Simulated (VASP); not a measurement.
# NdAl: band structure with PBEsol+U

The system is NdAl.

```
Nd Al
1.0
     3.73000    0.00000    0.00000
     0.00000    3.73000    0.00000
     0.00000    0.00000    7.46000
Nd Al
2 2
Direct
  0.50000 0.50000 0.25000
  0.50000 0.50000 0.75000
  0.00000 0.00000 0.00000
  0.00000 0.00000 0.50000
```

* Program: VASP 6.6.1
* Task: band structure
* Functional: PBEsol
* Potentials or basis: VASP PAW PBE potentials, release 64 (Nd_3, Al), 4f in core
* Cutoff: 600 eV
* k mesh: 7 × 7 × 4
* Occupations: fermi-dirac, width 0.05 eV
* Spin: collinear spin, antiferromagnetic start
* Starting moments: [3.0, -3.0, 0.0, 0.0] μB
* Hubbard terms: Nd f U = 8 eV
* Supercell matrix: [1, 0, 0, 0, 1, 0, 0, 0, 2]
* Further INCAR settings: ALGO = Normal; EDIFF = 1.00e-07; NBANDS = 26; ISYM = 0

* Band gap along the path: none (metal or under the smearing width)
* Net moment: 0.00 μB per cell

Levels at the corners of the path, in eV from the Fermi level:
Spin up:
```tsv
point	band 11	band 12	band 13	band 14	band 15	band 16	band 17	band 18
Γ	-3.57	-0.94	-0.93	0.05	0.57	0.57	3.21	3.21
X	-3.57	-0.55	-0.55	-0.54	0.04	0.57	0.57	1.85
M	-2.70	-2.70	-1.96	-0.55	-0.55	-0.55	1.85	1.85
Γ	-3.57	-0.94	-0.93	0.05	0.57	0.57	3.21	3.21
Z	-1.46	-1.46	-0.52	-0.52	1.40	1.40	1.40	1.40
R	-2.58	-2.58	-0.25	-0.25	0.54	0.54	1.06	1.06
A	-1.90	-1.90	-1.90	-1.90	0.83	0.83	1.18	1.18
Z	-1.46	-1.46	-0.52	-0.52	1.40	1.40	1.40	1.40
X	-3.57	-0.55	-0.55	-0.54	0.04	0.57	0.57	1.85
R	-2.58	-2.58	-0.25	-0.25	0.54	0.54	1.06	1.06
M	-2.70	-2.70	-1.96	-0.55	-0.55	-0.55	1.85	1.85
A	-1.90	-1.90	-1.90	-1.90	0.83	0.83	1.18	1.18
```
Spin down:
| point | band 12 | band 13 | band 14 | band 15 | band 16 | band 17 |
| --- | --- | --- | --- | --- | --- | --- |
| Γ | -0.94 | -0.93 | 0.05 | 0.57 | 0.57 | 3.21 |
| X | -0.55 | -0.55 | -0.54 | 0.04 | 0.57 | 0.57 |
| M | -2.70 | -1.96 | -0.55 | -0.55 | -0.55 | 1.85 |
| Γ | -0.94 | -0.93 | 0.05 | 0.57 | 0.57 | 3.21 |
| Z | -1.46 | -0.52 | -0.52 | 1.40 | 1.40 | 1.40 |
| R | -2.58 | -0.25 | -0.25 | 0.54 | 0.54 | 1.06 |
| A | -1.90 | -1.90 | -1.90 | 0.83 | 0.83 | 1.18 |
| Z | -1.46 | -0.52 | -0.52 | 1.40 | 1.40 | 1.40 |
| X | -0.55 | -0.55 | -0.54 | 0.04 | 0.57 | 0.57 |
| R | -2.58 | -0.25 | -0.25 | 0.54 | 0.54 | 1.06 |
| M | -2.70 | -1.96 | -0.55 | -0.55 | -0.55 | 1.85 |
| A | -1.90 | -1.90 | -1.90 | 0.83 | 0.83 | 1.18 |

It took 9.3 min on 1 thread of AMD EPYC 7571, on a shared host, peak memory 0.33 GiB.

Caveat: the log is that of the step along the path at fixed density, whose energy, stress, charges and moments have no meaning; the magnetic or orbital state may not be the lowest; U is put on an f shell that these potentials keep in the core, so it has next to no effect; spin-orbit coupling is left out, which moves the levels of the heavy elements; the 4f electrons are frozen in the core as for a trivalent ion, so they carry no moment and show no levels. The state reached can hang on the start; a lower one may exist.
